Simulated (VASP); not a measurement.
# Mg5Pd in VASP: a series of runs

Mg5Pd is run at these levels: PBEsol; tasks: single point.

Program: VASP 6.6.1. These are calculated values, not measurements. Logs are shortened: lines on timing, memory, paths and dates and some standing lists are left out, and cuts for length are marked.

**1. The cell of the first run**

The structure is hexagonal, space group P-62m (No. 189). The conventional cell has a = 5.259 Å, b = 5.259 Å, c = 4.822 Å, α = 90.00°, β = 90.00°, γ = 120.00°. Within 3.8 Å of Mg (site symmetry m2m) lie 10 Mg at 2.85 to 3.13 Å and 2 Pd at 2.92 Å. Mg (site symmetry -6) has 9 Mg at 3.01 to 3.04 Å and 3 Pd at 3.04 Å within 4.0 Å. Pd (site symmetry -62m) has 12 Mg at 2.92 to 3.04 Å within 3.8 Å.

**2. Single point, PBEsol**

INCAR

```
  PREC = Accurate
  ENCUT = 520
  EDIFF = 1E-7
  ISMEAR = 0
  SIGMA = 0.1
  LREAL = False
  LASPH = True
  NELM = 100
  ALGO = Normal
  ISIF = 2
  LWAVE = False
  LCHARG = False
  GGA = PS
  NBANDS = 19
```

KPOINTS

```
Automatic mesh
0
Gamma
  9 9 8
```

POSCAR

```
Mg5Pd
1.0
    5.2589424773      0.0000000000      0.0000000000
   -2.6294712387      4.5543777824      0.0000000000
    0.0000000000      0.0000000000      4.8218995600
Mg Pd
5 1
Direct
    0.3130345200      0.0000000000      0.5000000000
    0.6869654800      0.6869654800      0.5000000000
    0.0000000000      0.3130345200      0.5000000000
    0.3333333300      0.6666666700      0.0000000000
    0.6666666700      0.3333333300      0.0000000000
    0.0000000000      0.0000000000      0.0000000000
```

Potentials or basis: VASP PAW PBE potentials, release 64 (Mg, Pd).

Launch:

```console
cat potpaw_PBE.64/Mg/POTCAR potpaw_PBE.64/Pd/POTCAR > POTCAR
mpirun -np 1 vasp_std > vasp.out
```

OUTCAR:

```text
PREC = Accurate
   ENCUT = 520
   EDIFF = 1E-7
   ISMEAR = 0
   LREAL = False
   LASPH = True
   NELM = 100
   ISIF = 2
   GGA = PS

 ion  position               nearest neighbor table
   1  0.313  0.000  0.500-   2 2.85   3 2.85   6 2.92   6 2.92   4 3.01   4 3.01   5 3.01   5 3.01
                             3 3.13   2 3.13   3 3.13   2 3.13
   2  0.687  0.687  0.500-   1 2.85   3 2.85   6 2.92   6 2.92   4 3.01   4 3.01   5 3.01   5 3.01
                             3 3.13   1 3.13   1 3.13   3 3.13
   3  0.000  0.313  0.500-   2 2.85   1 2.85   6 2.92   6 2.92   5 3.01   5 3.01   4 3.01   4 3.01
                             2 3.13   1 3.13   1 3.13   2 3.13
   4  0.333  0.667  0.000-   1 3.01   1 3.01   3 3.01   3 3.01   2 3.01   2 3.01   5 3.04   5 3.04
                             6 3.04   6 3.04   6 3.04   5 3.04
   5  0.667  0.333  0.000-   3 3.01   3 3.01   1 3.01   1 3.01   2 3.01   2 3.01   4 3.04   4 3.04
                             6 3.04   6 3.04   6 3.04   4 3.04
   6  0.000  0.000  0.000-   2 2.92   2 2.92   1 2.92   1 2.92   3 2.92   3 2.92   5 3.04   4 3.04
                             5 3.04   4 3.04   5 3.04   4 3.04

  LATTYP: Found a hexagonal cell.
 ALAT       =     5.2589424773
 C/A-ratio  =     0.9168952847

  Lattice vectors:

 A1 = (   5.2589424773,   0.0000000000,   0.0000000000)
 A2 = (  -2.6294712387,   4.5543777824,   0.0000000000)
 A3 = (   0.0000000000,   0.0000000000,   4.8218995600)

Analysis of symmetry for initial positions (statically):
=====================================================================
 Subroutine PRICEL returns:
 Original cell was already a primitive cell.

 Routine SETGRP: Setting up the symmetry group for a
 hexagonal supercell.

 Subroutine GETGRP returns: Found 12 space group operations
 (whereof 12 operations were pure point group operations)
 out of a pool of 24 trial point group operations.

The static configuration has the point symmetry D_3h.

Analysis of symmetry for dynamics (positions and initial velocities):
=====================================================================
 Subroutine PRICEL returns:
 Original cell was already a primitive cell.

 Routine SETGRP: Setting up the symmetry group for a
 hexagonal supercell.

 Subroutine GETGRP returns: Found 12 space group operations
 (whereof 12 operations were pure point group operations)
 out of a pool of 24 trial point group operations.

The dynamic configuration has the point symmetry D_3h.

 Subroutine INISYM returns: Found 12 space group operations
 (whereof 12 operations are pure point group operations),
 and found     1 'primitive' translations

----------------------------------------------------------------------------------------

                                     Primitive cell

  volume of cell :     115.4903

  direct lattice vectors                    reciprocal lattice vectors
     5.258942477  0.000000000  0.000000000     0.190152299  0.109784481  0.000000000
    -2.629471239  4.554377782  0.000000000     0.000000000  0.219568962  0.000000000
     0.000000000  0.000000000  4.821899560     0.000000000  0.000000000  0.207387148

  length of vectors
     5.258942477  5.258942477  4.821899560     0.219568962  0.219568962  0.207387148

  position of ions in fractional coordinates (direct lattice)
     0.313034520  0.000000000  0.500000000
     0.686965480  0.686965480  0.500000000
     0.000000000  0.313034520  0.500000000
     0.333333330  0.666666670  0.000000000
     0.666666670  0.333333330  0.000000000
     0.000000000  0.000000000  0.000000000

  ion indices of the primitive-cell ions
   primitive index   ion index
                 1           1
                 2           2
                 3           3
                 4           4
                 5           5
                 6           6

----------------------------------------------------------------------------------------

 KPOINTS: Automatic mesh

Automatic generation of k-mesh.
 Grid dimensions read from file:
 generate k-points for:    9    9    8

 Generating k-lattice:

  Cartesian coordinates                     Fractional coordinates (reciprocal lattice)
     0.021128033  0.012198276  0.000000000     0.111111111 -0.000000000  0.000000000
     0.000000000  0.024396551  0.000000000     0.000000000  0.111111111  0.000000000
     0.000000000  0.000000000  0.025923394     0.000000000  0.000000000  0.125000000

  Length of vectors
     0.024396551  0.024396551  0.025923394

  Shift w.r.t. Gamma in fractional coordinates (k-lattice)
     0.000000000  0.000000000  0.000000000

 Subroutine IBZKPT returns following result:
 ===========================================

 Found     60 irreducible k-points:

 Following reciprocal coordinates:
            Coordinates               Weight
  0.000000  0.000000  0.000000      1.000000
  0.111111  0.000000  0.000000      6.000000
  0.222222  0.000000  0.000000      6.000000
  0.333333  0.000000  0.000000      6.000000
  0.444444  0.000000  0.000000      6.000000
  0.111111  0.111111  0.000000      6.000000
[... 16 lines left out ...]
  0.333333  0.222222  0.125000     24.000000
  0.333333  0.333333  0.125000      4.000000
 [... further k-points ...]
   k-points           NKPTS =     60   k-points in BZ     NKDIM =     60   number of bands    NBANDS=     19
   number of dos      NEDOS =    301   number of ions     NIONS =      6
   total plane-waves  NPLWV =  57600
   dimension x,y,z NGX =    40 NGY =   40 NGZ =   36
   dimension x,y,z NGXF=    80 NGYF=   80 NGZF=   72
   ions per type =               5   1
   NGX,Y,Z   is equivalent  to a cutoff of  12.64, 12.64, 12.41 a.u.
   NGXF,Y,Z  is equivalent  to a cutoff of  25.29, 25.29, 24.82 a.u.
 SYSTEM =  unknown system
   PREC   = accura    normal or accurate (medium, high low for compatibility)
   ISTART =      0    job   : 0-new  1-cont  2-samecut
   ICHARG =      2    charge: 1-file 2-atom 10-const
   ISPIN  =      1    spin polarized calculation?
   LNONCOLLINEAR =      F non collinear calculations
   LSORBIT =      F    spin-orbit coupling
   LASPH  =      T    aspherical Exc in radial PAW
   ENCUT  =  520.0 eV  38.22 Ry    6.18 a.u.   9.78  9.78  8.97*2*pi/ulx,y,z
   NELM   =    100;   NELMIN=  2; NELMDL= -5     # of ELM steps
   EDIFF  = 0.1E-06   stopping-criterion for ELM
   LREAL  =      F    real-space projection
   EDIFFG = 0.1E-05   stopping-criterion for IOM
   NSW    =      0    number of steps for IOM
   IBRION =     -1    ionic relax: 0-MD 1-quasi-New 2-CG
   NFREE  =      0    steps in history (QN), initial steepest desc. (CG)
   ISIF   =      2    stress and relaxation
   ISYM   =      2    0-nonsym 1-usesym 2-fastsym
   POTIM  = 0.5000    time-step for ionic-motion
   TEBEG  =    0.0;   TEEND  =   0.0 temperature during run
   PSTRESS=    0.0 pullay stress
   NELECT =      20.0000    total number of electrons
   NUPDOWN=      -1.0000    fix difference up-down
   EMIN   =  10.00;   EMAX   =-10.00  energy-range for DOS
   EFERMI =   0.00;   METHOD = LEGACY
   ISMEAR =     0;   SIGMA  =   0.10  broadening in eV -4-tet -1-fermi 0-gaus
   EFERMI_NEDOS =   21; number of points for ismear=-14 and -15
   IALGO  =     38    algorithm
   IMIX   =      4    mixing-type and parameters
     AMIX     =   0.40;   BMIX     =  1.00
     AMIX_MAG =   1.60;   BMIX_MAG =  1.00
  volume/ion in A,a.u.               =      19.25       129.89
  Fermi-wavevector in a.u.,A,eV,Ry     =   0.912507  1.724389 11.329154  0.832669
  Thomas-Fermi vector in A             =   2.036911
   LORBIT       =      0    0 simple, 1 ext, 2 COOP (PROOUT), +10 PAW based schemes
   GGA     = PS    functional components
   LHFCALC =     F    Hartree Fock is set to
   AEXX    =    0.0000 exact exchange contribution
   IVDW    =     0    specifies the selected vdW correction
   LEPSILON=     F    determine dielectric tensor
   LRPA    =     F    only Hartree local field effects (RPA)
 non-spin polarized calculation
 Gauss-broadening in eV      SIGMA  =   0.10
  energy-cutoff  :      520.00
  volume of cell :      115.49
 maximum number of plane-waves:      3137
 NGX is ok and might be reduce to    40
   NGX = 19   NGY = 19   NGZ = 17

 number of electron      19.9999993 magnetization

 Free energy of the ion-electron system (eV)
  ---------------------------------------------------
  ext. energy  EPLUGINS =         0.00000000
  ---------------------------------------------------
  free energy    TOTEN  =       -15.90705661 eV

  energy without entropy =      -15.89227895  energy(sigma->0) =      -15.89966778

 E-fermi :   3.9282     XC(G=0):  -9.5285

 val. band max:        3.9241403609   @ k =   0.1111   0.0000   0.3750
 cond. band min:       3.9307660935   @ k =   0.3333   0.0000   0.2500
 fundamental gap:      0.0066257326
 Fermi energy:         3.9281897260

 k-point     1 :       0.0000    0.0000    0.0000
  band No.  band energies     occupation
      1      -3.3777      2.00000
      2       0.3691      2.00000
      3       0.8143      2.00000
      4       0.8143      2.00000
      5       1.2006      2.00000
      6       1.2006      2.00000
[... 11 lines left out ...]
     18       9.4300      0.00000
     19       9.8137      0.00000

 k-point     2 :       0.1111    0.0000    0.0000
  band No.  band energies     occupation
      1      -3.2860      2.00000
      2       0.3664      2.00000
      3       0.7215      2.00000
      4       0.8470      2.00000
      5       1.1609      2.00000
      6       1.1955      2.00000
[... 11 lines left out ...]
     18       9.3610      0.00000
     19       9.5481      0.00000

 k-point     3 :       0.2222    0.0000    0.0000
  band No.  band energies     occupation
      1      -3.0127      2.00000
      2       0.2624      2.00000
      3       0.4728      2.00000
      4       0.9421      2.00000
      5       1.0776      2.00000
      6       1.1828      2.00000
[... 11 lines left out ...]
     18       8.9126      0.00000
     19       9.1890      0.00000

 k-point     4 :       0.3333    0.0000    0.0000
  band No.  band energies     occupation
      1      -2.5635      2.00000
      2      -0.3665      2.00000
      3       0.3829      2.00000
      4       1.0025      2.00000
      5       1.0862      2.00000
      6       1.1684      2.00000
[... 11 lines left out ...]
     18       8.7909      0.00000
     19       9.2417      0.00000

 k-point     5 :       0.4444    0.0000    0.0000
  band No.  band energies     occupation
      1      -1.9536      2.00000
      2      -1.1816      2.00000
      3       0.3427      2.00000
      4       0.9610      2.00000
      5       1.1591      2.00000
      6       1.2180      2.00000
[... 11 lines left out ...]
     18       9.0455      0.00000
     19       9.5753      0.00000
[... 334 lines left out ...]
      2      -1.3612      2.00000
      3       0.2498      2.00000
      4       0.9193      2.00000
      5       1.0317      2.00000
      6       1.1697      2.00000
[... 11 lines left out ...]
     18       9.4263      0.00000
     19      10.3178      0.00000

 k-point    22 :       0.2222    0.2222    0.1250
  band No.  band energies     occupation
      1      -2.1966      2.00000
      2      -0.1495      2.00000
      3      -0.0668      2.00000
      4       0.8210      2.00000
      5       1.0701      2.00000
      6       1.1515      2.00000
[... 11 lines left out ...]
     18       9.6428      0.00000
     19       9.9492      0.00000

 k-point    23 :       0.3333    0.2222    0.1250
  band No.  band energies     occupation
      1      -1.5956      2.00000
      2      -0.8602      2.00000
      3      -0.2323      2.00000
      4       0.8968      2.00000
      5       1.0026      2.00000
      6       1.0841      2.00000
[... 11 lines left out ...]
     18       9.6489      0.00000
     19      10.7581      0.00000

 k-point    24 :       0.3333    0.3333    0.1250
  band No.  band energies     occupation
      1      -0.9814      2.00000
      2      -0.9212      2.00000
      3      -0.9212      2.00000
      4       0.9740      2.00000
      5       0.9769      2.00000
      6       0.9769      2.00000
[... 11 lines left out ...]
     18      10.2589      0.00000
     19      11.4058      0.00000

 [... further k-points ...]
[... 5 lines left out ...]
  --------------------------------------------------------------------------------------
  -------------------------------------------------------------------------------------
  Total        0.1840117      0.1840117     -0.4570269     -0.0000000     -0.0000000      0.0000000
  in kB        2.5527620      2.5527620     -6.3402544     -0.0000000     -0.0000000      0.0000000
  external PRESSURE =      -0.4115768 kB  Pullay stress =       0.0000000 kB

 VOLUME and BASIS-vectors are now :
 -----------------------------------------------------------------------------
  energy-cutoff  :      520.00
  volume of cell :      115.49
      direct lattice vectors                 reciprocal lattice vectors
     5.258942477  0.000000000  0.000000000     0.190152299  0.109784481  0.000000000
    -2.629471239  4.554377782  0.000000000     0.000000000  0.219568962  0.000000000
     0.000000000  0.000000000  4.821899560     0.000000000  0.000000000  0.207387148

 POSITION                                       TOTAL-FORCE (eV/Angst)
 -----------------------------------------------------------------------------------
      1.64623      0.00000      2.41095         0.057554      0.000000      0.000000
      1.80636      3.12870      2.41095        -0.028777     -0.049843      0.000000
     -0.82312      1.42568      2.41095        -0.028777      0.049843      0.000000
     -0.00000      3.03625      0.00000         0.000000      0.000000      0.000000
      2.62947      1.51813      0.00000         0.000000      0.000000      0.000000
      0.00000      0.00000      0.00000         0.000000     -0.000000      0.000000
 -----------------------------------------------------------------------------------
    total drift:                               -0.000000     -0.000000      0.000000

  FREE ENERGIE OF THE ION-ELECTRON SYSTEM (eV)
  ---------------------------------------------------
  free  energy   TOTEN  =       -15.9070566108 eV

  energy  without entropy=      -15.8922789546  energy(sigma->0) =      -15.89966778
```

Run time: 78 s. Hardware: 1 thread of Intel Xeon 6975P-C (Granite Rapids), shared host; peak memory 0.3 GiB.

What came out:

| Item | Value |
| --- | --- |
| Free energy | -15.9071 eV |
| Pressure | 0.0 GPa |
| Largest force | 0.058 eV/Å |
| Band gap on the k mesh | zero (bands 10 and 11 overlap by 3.30 eV) |

Forces in eV/Å, atoms in the order of the input:
```
Mg   0.058  0.000  0.000
Mg  -0.029 -0.050  0.000
Mg  -0.029  0.050  0.000
Mg   0.000  0.000  0.000
Mg   0.000  0.000  0.000
Pd   0.000  0.000  0.000
```

Levels at points of the mesh, in eV from the Fermi level:
```
           k point  band 6  band 7  band 8  band 9  band 10  band 11  band 12  band 13  band 14  band 15
(0.00, 0.00, 0.00)   -2.73   -1.25   -0.32   -0.26    -0.07    -0.07     0.84     0.84     1.37     5.05
(0.00, 0.00, 0.50)   -2.95   -2.72    0.43    0.57     1.18     1.18     1.38     1.38     2.24     2.24
```

Caveat: the PAW data sets were made with another functional, which shifts forces and pressure a little.

**3. Single point, PBEsol (strained and its atoms moved)**

INCAR

```
PREC     = Accurate       # precision mode
ENCUT    = 520            # plane-wave cutoff, eV
EDIFF    = 1E-6           # SCF threshold, eV
ISMEAR   = 0              # smearing method
SIGMA    = 0.1            # smearing width, eV
LREAL    = False          # projectors in reciprocal space
LASPH    = True           # aspherical terms in the spheres
NELM     = 100            # most SCF steps
ALGO     = Normal         # electronic algorithm
ISIF     = 2              # what is computed and relaxed
LWAVE    = False          # write WAVECAR
LCHARG   = False          # write CHGCAR
GGA      = PS             # functional
NBANDS   = 19             # bands
```

KPOINTS

```
regular mesh
0
Gamma
  8 8 8
```

POSCAR

```
Mg5Pd
1.0
    5.1042243896     -0.0133051244      0.0021561664
   -2.5636347706      4.4136962234      0.0021555250
    0.0019769788      0.0034235487      4.7453277950
Mg Pd
5 1
Direct
    0.3166817003      0.0066686644      0.4994025185
    0.6810998719      0.6810998719      0.4985725549
    0.0066686644      0.3166817003      0.4994025185
    0.3351729235      0.6638247806     -0.0020940399
    0.6638247806      0.3351729235     -0.0020940399
   -0.0034479407     -0.0034479407      0.0068104879
```

Potentials or basis: VASP PAW PBE potentials, release 64 (Mg, Pd).

Launch:

```console
cat potpaw_PBE.64/Mg/POTCAR potpaw_PBE.64/Pd/POTCAR > POTCAR
mpirun -np 1 vasp_std > vasp.out
```

Run time: 2.5 min. Hardware: 1 thread of Intel Xeon 6975P-C (Granite Rapids), shared host; peak memory 0.44 GiB.

It converged, with:

- Free energy: -15.7561 eV
- Pressure: 5.1 GPa
- Largest force: 0.301 eV/Å
- Band gap on the k mesh: zero (bands 10 and 11 overlap by 2.94 eV)

Forces on the atoms (eV/Å):
```
Mg   0.178 -0.243  0.014
Mg   0.058  0.100  0.022
Mg  -0.299  0.033  0.014
Mg  -0.113  0.105  0.039
Mg   0.147 -0.045  0.039
Pd   0.029  0.050 -0.127
```

Stress tensor (GPa, compression positive):
```
 5.62  0.04 -0.02
 0.04  5.67 -0.03
-0.02 -0.03  4.05
```

Levels at points of the mesh, in eV from the Fermi level:
```csv
k point,band 8,band 9,band 10,band 11,band 12,band 13
"(0.00, 0.00, 0.00)",-0.39,-0.20,-0.10,-0.01,0.97,1.08
"(0.50, 0.00, 0.00)",-1.96,-0.94,0.42,1.09,1.19,2.40
"(0.50, 0.50, 0.00)",-1.90,-0.94,0.32,1.13,1.23,2.35
"(0.00, 0.00, 0.50)",0.50,0.59,1.11,1.33,1.40,1.48
"(0.50, 0.00, 0.50)",-2.86,-1.99,-0.90,-0.57,1.01,1.36
"(0.50, 0.50, 0.50)",-2.82,-1.97,-0.88,-0.52,1.11,1.39
```

Caveat: the cell differs from its parent crystal (strained and its atoms moved); the PAW data sets were made with another functional, which shifts forces and pressure a little.
